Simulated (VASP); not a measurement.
# LiRu: structure and properties in VASP, part 3 of 3

What structure does LiRu take at this level, and what are its properties? The cell is invented: it takes the structure of COD entry 1539571, LiPd (space group 221 there), with some of its atoms replaced by other elements, volume scaled by an estimate. It may not be a known or stable phase. Left out of this account: 1 further run (elastic: elastic constants of a metal on too coarse a mesh).

VASP 6.6.1; revPBE; plane waves and PAW (Ru_pv, Li_sv); invented cell.

Still holding for the runs below: This run has no spin polarisation. Its electron count is odd, so without a moment it is a metal by construction.

So far. Step 5 (Band structure (revPBE)): There is no gap at this level. Step 6 (Total and projected DOS (revPBE)): The finer mesh and the other smearing move the Fermi level by +0.04 eV from the 8×8×8 run, a small shift, which tests the Fermi level alone. The relaxed cell has a = 2.913 Å (conventional setting).

### 7. Independent-particle dielectric function (revPBE)

LOPTICS sums transitions from filled to empty bands. NBANDS is raised for it.

Contents of INCAR:

```
SYSTEM = LiRu
PREC = Accurate
ENCUT = 650
EDIFF = 1E-06
NELM = 100
ISMEAR = 0
SIGMA = 0.05
LREAL = .FALSE.
ALGO = Normal
GGA = RE
NBANDS = 24
LORBIT = 11
LWAVE = .FALSE.
LCHARG = .FALSE.
LOPTICS = .TRUE.
NEDOS = 1500
CSHIFT = 0.1
```

Contents of POSCAR:

```
LiRu
1.0
    2.9133457172      0.0000000000      0.0000000000
    0.0000000000      2.9133457172      0.0000000000
    0.0000000000      0.0000000000      2.9133457172
Ru Li
1 1
Direct
    0.5000000000      0.5000000000      0.5000000000
    0.0000000000      0.0000000000      0.0000000000
```

Contents of KPOINTS:

```
Automatic mesh
0
Gamma
11 11 11
0 0 0
```

PAW data sets: Ru_pv and Li_sv (PBE family, release 64).

The run is started by

```
$ mpirun -np 1 vasp_std
```

Output:

```text
[... set-up lines as in an earlier step ...]
 entering main loop
       N       E                     dE             d eps       ncg     rms          rms(c)
DAV:   1     0.167324854937E+03    0.16732E+03   -0.93191E+03  2688   0.854E+02
DAV:   2    -0.535289404818E+01   -0.17268E+03   -0.16255E+03  3208   0.269E+02
DAV:   3    -0.100973727928E+02   -0.47445E+01   -0.46677E+01  3352   0.447E+01
DAV:   4    -0.101615517880E+02   -0.64179E-01   -0.63849E-01  3048   0.479E+00
DAV:   5    -0.101623572459E+02   -0.80546E-03   -0.80541E-03  3312   0.480E-01    0.824E+00
DAV:   6    -0.938119781165E+01    0.78116E+00   -0.15552E+00  3136   0.110E+01    0.158E+00
DAV:   7    -0.933895351002E+01    0.42244E-01   -0.69767E-02  2888   0.259E+00    0.629E-01
DAV:   8    -0.933943789757E+01   -0.48439E-03   -0.41316E-03  3056   0.470E-01    0.188E-01
DAV:   9    -0.933989977150E+01   -0.46187E-03   -0.68675E-04  3216   0.167E-01    0.356E-02
DAV:  10    -0.933991155081E+01   -0.11779E-04   -0.39784E-05  3064   0.436E-02    0.362E-03
DAV:  11    -0.933991240711E+01   -0.85630E-06   -0.19529E-06  3368   0.806E-03
   1 F= -.93399124E+01 E0= -.93378291E+01  d E =-.416653E-02
 optical routines
 imaginary and real dielectric function
 recalculating local potential from charge density
 direction            1
 direction            2
 direction            3
```

Wall time 17 s (1 MPI rank of AMD EPYC 9R14 (Zen 4), shared host); peak memory 0.18 GiB.

Parts of OUTCAR (step 7):

```text
   k-points           NKPTS =     56   k-points in BZ     NKDIM =     56   number of bands    NBANDS=     24

   NELECT =      17.0000    total number of electrons

 E-fermi :   7.4302

 k-point     1 :       0.0000    0.0000    0.0000
  band No.  band energies     occupation
    ...
      3     -34.4159      2.00000
      4     -34.4159      2.00000
      5       2.0049      2.00000
      6       4.3339      2.00000
      7       4.3339      2.00000
      8       8.1302      0.00000
      9       8.1302      0.00000
     10       8.1302      0.00000
     11      16.7043      0.00000
     12      16.7043      0.00000
    ...

  Total        0.0346109      0.0346109      0.0346109     -0.0000000     -0.0000000      0.0000000
  in kB        2.2425764      2.2425764      2.2425764     -0.0000000     -0.0000000      0.0000000
  external PRESSURE =       2.2425764 kB  Pullay stress =       0.0000000 kB

  FREE ENERGIE OF THE ION-ELECTRON SYSTEM (eV)
  ---------------------------------------------------
  free  energy   TOTEN  =        -9.3399124071 eV

  energy  without entropy=       -9.3357458747  energy(sigma->0) =       -9.33782914

 plasma frequency squared (from intraband transitions) (eV^2)
  --------------------------------------------------------------------------------------
      58.749       0.000      -0.000
      -0.000      58.749      -0.000
      -0.000       0.000      58.749

[... 8 parts as in an earlier step ...]

[... 9 further parts left out ...]
```

These are independent-particle spectra without excitons or local fields, and fine structure depends on the mesh and on CSHIFT. The intraband (Drude) part is not in this spectrum.

Numbers from this step:

```
SCF cycles              : 11
bands                   : 24
free energy (TOTEN)     : -9.340 eV
energy at zero smearing : -9.338 eV
Fermi energy            : 7.430 eV
pressure                : 0.2243 GPa
```

The imaginary dielectric function, xx has structure finer than the step of the table below, so its rows give means over 0.5 eV, whole bins alone (the curve runs from 0 to 25.0 eV). Peaks (eV: height): 0.13: 180.

Table of imaginary dielectric function, xx by photon energy; means over each step:

photon energy (eV), imaginary dielectric function, xx and a bar:
```
      0.5         55 ##############################
      1.0         33 ##################
      1.5         29 ################
      2.0         12 #######
      2.5          9 #####
      3.0          6 ###
      3.5          7 ####
      4.0          5 ##
      4.5          5 ##
      5.0          4 ##
      5.5          3 #
      6.0          3 #
      6.5          2 #
      7.0          1 
      7.5          1 
      8.0          1 
      8.5          1 
      9.0          1 
      9.5          1 
     10.0          2 #
     10.5          1 
     11.0          1 
     11.5          2 #
     12.0          2 #
     12.5          2 #
     13.0          3 #
     13.5          2 #
     14.0          2 #
     14.5          3 #
     15.0          2 #
     15.5          3 #
     16.0          3 #
     16.5          2 #
     17.0          2 #
     17.5          1 
     18.0          1 
     18.5          1 
     19.0          1 
     19.5          1 
     20.0          1 
     20.5          1 
     21.0          1 
     21.5          1 
     22.0          1 
     22.5          1 
     23.0          1 
     23.5          1 
     24.0          1 
     24.5          1
```

Real dielectric function, xx against photon energy:

photon energy (eV), real dielectric function, xx and a bar from the least value:
```
      0.0        331 ##############################
      0.5         11 ##
      1.0         18 ##
      1.5         -1 #
      2.0         -9 
      2.5         -3 #
      3.0         -3 #
      3.5         -2 #
      4.0         -1 #
      4.5         -2 #
      5.0         -2 #
      5.5         -1 #
      6.0         -1 #
      6.5          0 #
      7.0          0 #
      7.5          0 #
      8.0          0 #
      8.5          1 #
      9.0          1 #
      9.5          2 #
     10.0          2 #
     10.5          2 #
     11.0          2 #
     11.5          2 #
     12.0          2 #
     12.5          2 #
     13.0          2 #
     13.5          1 #
     14.0          1 #
     14.5          1 #
     15.0          0 #
     15.5          1 #
     16.0          0 #
     16.5          0 #
     17.0          0 #
     17.5          0 #
     18.0          0 #
     18.5          0 #
     19.0          0 #
     19.5          0 #
     20.0          0 #
     20.5          0 #
     21.0          0 #
     21.5          0 #
     22.0          0 #
     22.5          0 #
     23.0          0 #
     23.5          0 #
     24.0          1 #
     24.5          0 #
```

### 8. Core levels (revPBE)

ICORELEVEL = 1 prints the core eigenvalues in the potential of the ground state.

Contents of INCAR:

```
SYSTEM = LiRu
PREC = Accurate
ENCUT = 650
EDIFF = 1E-06
NELM = 100
ISMEAR = 0
SIGMA = 0.05
LREAL = .FALSE.
ALGO = Normal
GGA = RE
NBANDS = 14
LORBIT = 11
LWAVE = .FALSE.
LCHARG = .FALSE.
ICORELEVEL = 1
```

POSCAR is that of step 7.

Contents of KPOINTS:

```
Automatic mesh
0
Gamma
8 8 8
0 0 0
```

The run is started by

```
$ mpirun -np 1 vasp_std
```

Output:

```text
[... set-up lines as in an earlier step ...]
 entering main loop
       N       E                     dE             d eps       ncg     rms          rms(c)
[... 12 cycles as in an earlier step ...]
   1 F= -.93507946E+01 E0= -.93500542E+01  d E =-.148073E-02
```

The job ended after 7.2 s (1 MPI rank; peak memory 0.11 GiB).

OUTCAR, selected parts (step 8):

```text
   NELECT =      17.0000    total number of electrons

 the core state eigenenergies are
   1-  1s -21921.9071  2s  -3142.1380  2p  -2812.6829  3s   -543.8465  3p   -435.6187
       3d   -261.6018  4s    -64.5460
   2-

 E-fermi :   7.4154

[... 19 parts as in an earlier step ...]

[... 2 further parts left out ...]
```

This step gave:

```yaml
scf_cycles: 12
bands: 14
irreducible_k_points: 35
free_energy_toten: -9.351 eV
energy_at_zero_smearing: -9.350 eV
fermi_energy: 7.415 eV
pressure: 0.05898 GPa
```

The run ends at a pressure of 0.06 GPa.

### 9. What came out

| Item | Value |
| --- | --- |
| relaxed volume | 12.36 Å³/atom |
| relaxed conventional cell a, b, c | 2.913, 2.913, 2.913 Å |
| space group after relaxing, within 0.02 Å | Pm-3m (No. 221) |
| band gap | none, a metal |
| DOS at the Fermi level | 3.16 states/eV/cell |

With revPBE, LiRu relaxes to 12.36 Å³/atom in space group Pm-3m (held by the symmetry of the run) and comes out as a metal. Band structure (revPBE): Of the bands kept, 3 cross the Fermi level on this path. Spin-orbit coupling is left out; it would split some degenerate bands. The k-sampling is coarse for a metal, so the Fermi level, pressures and the shape of the cell carry errors. With an odd electron count and no spin the cell is a metal by construction. No search among competing phases was made. All values are for a static lattice at zero temperature.

[Lines on the potential files, build, host, timing and source positions are cut from VASP's logs without a mark.]

[Logs are printed without paths, hosts, clocks, repeated set-up lines and the standing remarks that a program may print on its own settings, such as how far it seeks lower states.]

[Hosts, paths, dates, database ids (printed as entryN), source tags and the programs' standing remarks are cut or masked in the printed files.]

[A measured line is paired with the nearest computed mode of its activity, which favours agreement.]

[In band tables of VASP the shares of atoms and orbitals are scaled to a sum of 1 inside the atoms' spheres.]
